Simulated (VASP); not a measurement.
# LaGe2Pd2: single point with PBEsol

LaGe2Pd2:

```xyz
5
Lattice="-2.1948 2.1948 5.0520 2.1948 -2.1948 5.0520 2.1948 2.1948 -5.0520" Properties=species:S:1:pos:R:3 pbc="T T T"
La    0.0000    0.0000    0.0000
Ge    0.0000    0.0000    6.3063
Ge    0.0000    0.0000    3.7978
Pd    2.1948    0.0000    2.5260
Pd    0.0000    2.1948    2.5260
```

| Quantity | Value |
| --- | --- |
| Program | VASP 6.6.1 |
| Task | single point |
| Functional | PBEsol |
| Potentials or basis | VASP PAW PBE potentials, release 64 (La, Ge_d, Pd) |
| Cutoff | 520 eV |
| k mesh | 6 × 6 × 6 |
| Occupations | gaussian, width 0.1 eV |
| Spin | no spin polarisation |

- Pressure: -3.1 GPa
- Largest force: 0.127 eV/Å
- Band gap on the k mesh: zero (an odd number of electrons rules out a gap without spin polarisation)

Forces on the atoms (eV/Å):
```
La   0.000  0.000  0.000
Ge   0.000  0.000  0.127
Ge   0.000  0.000 -0.127
Pd   0.000  0.000  0.000
Pd   0.000  0.000  0.000
```

Stress tensor (GPa, compression positive):
```
-3.37  0.00  0.00
 0.00 -3.37  0.00
 0.00  0.00 -2.61
```

Levels at points of the mesh, in eV from the Fermi level:
```tsv
k point	band 26	band 27	band 28	band 29	band 30	band 31	band 32	band 33
(0.00, 0.00, 0.00)	-1.93	-1.32	-1.22	-1.22	-0.26	1.14	1.14	2.06
(0.50, 0.00, 0.00)	-2.91	-2.41	-1.58	-0.30	1.27	1.65	1.78	2.16
(0.50, 0.50, 0.00)	-2.47	-2.44	-1.11	-0.89	-0.70	-0.63	2.07	2.12
(0.50, 0.50, 0.50)	-1.32	-0.81	-0.81	0.71	0.93	2.05	2.09	2.18
```

It took 2.6 min on 1 thread of AMD EPYC 9R45 96-Core Processor (Zen 5) (shared host), peak memory 0.37 GiB.

Caveat: the cell stands under tension; the PAW data sets were made with another functional, which shifts forces and pressure a little; spin-orbit coupling is left out, which moves the levels of the heavy elements.
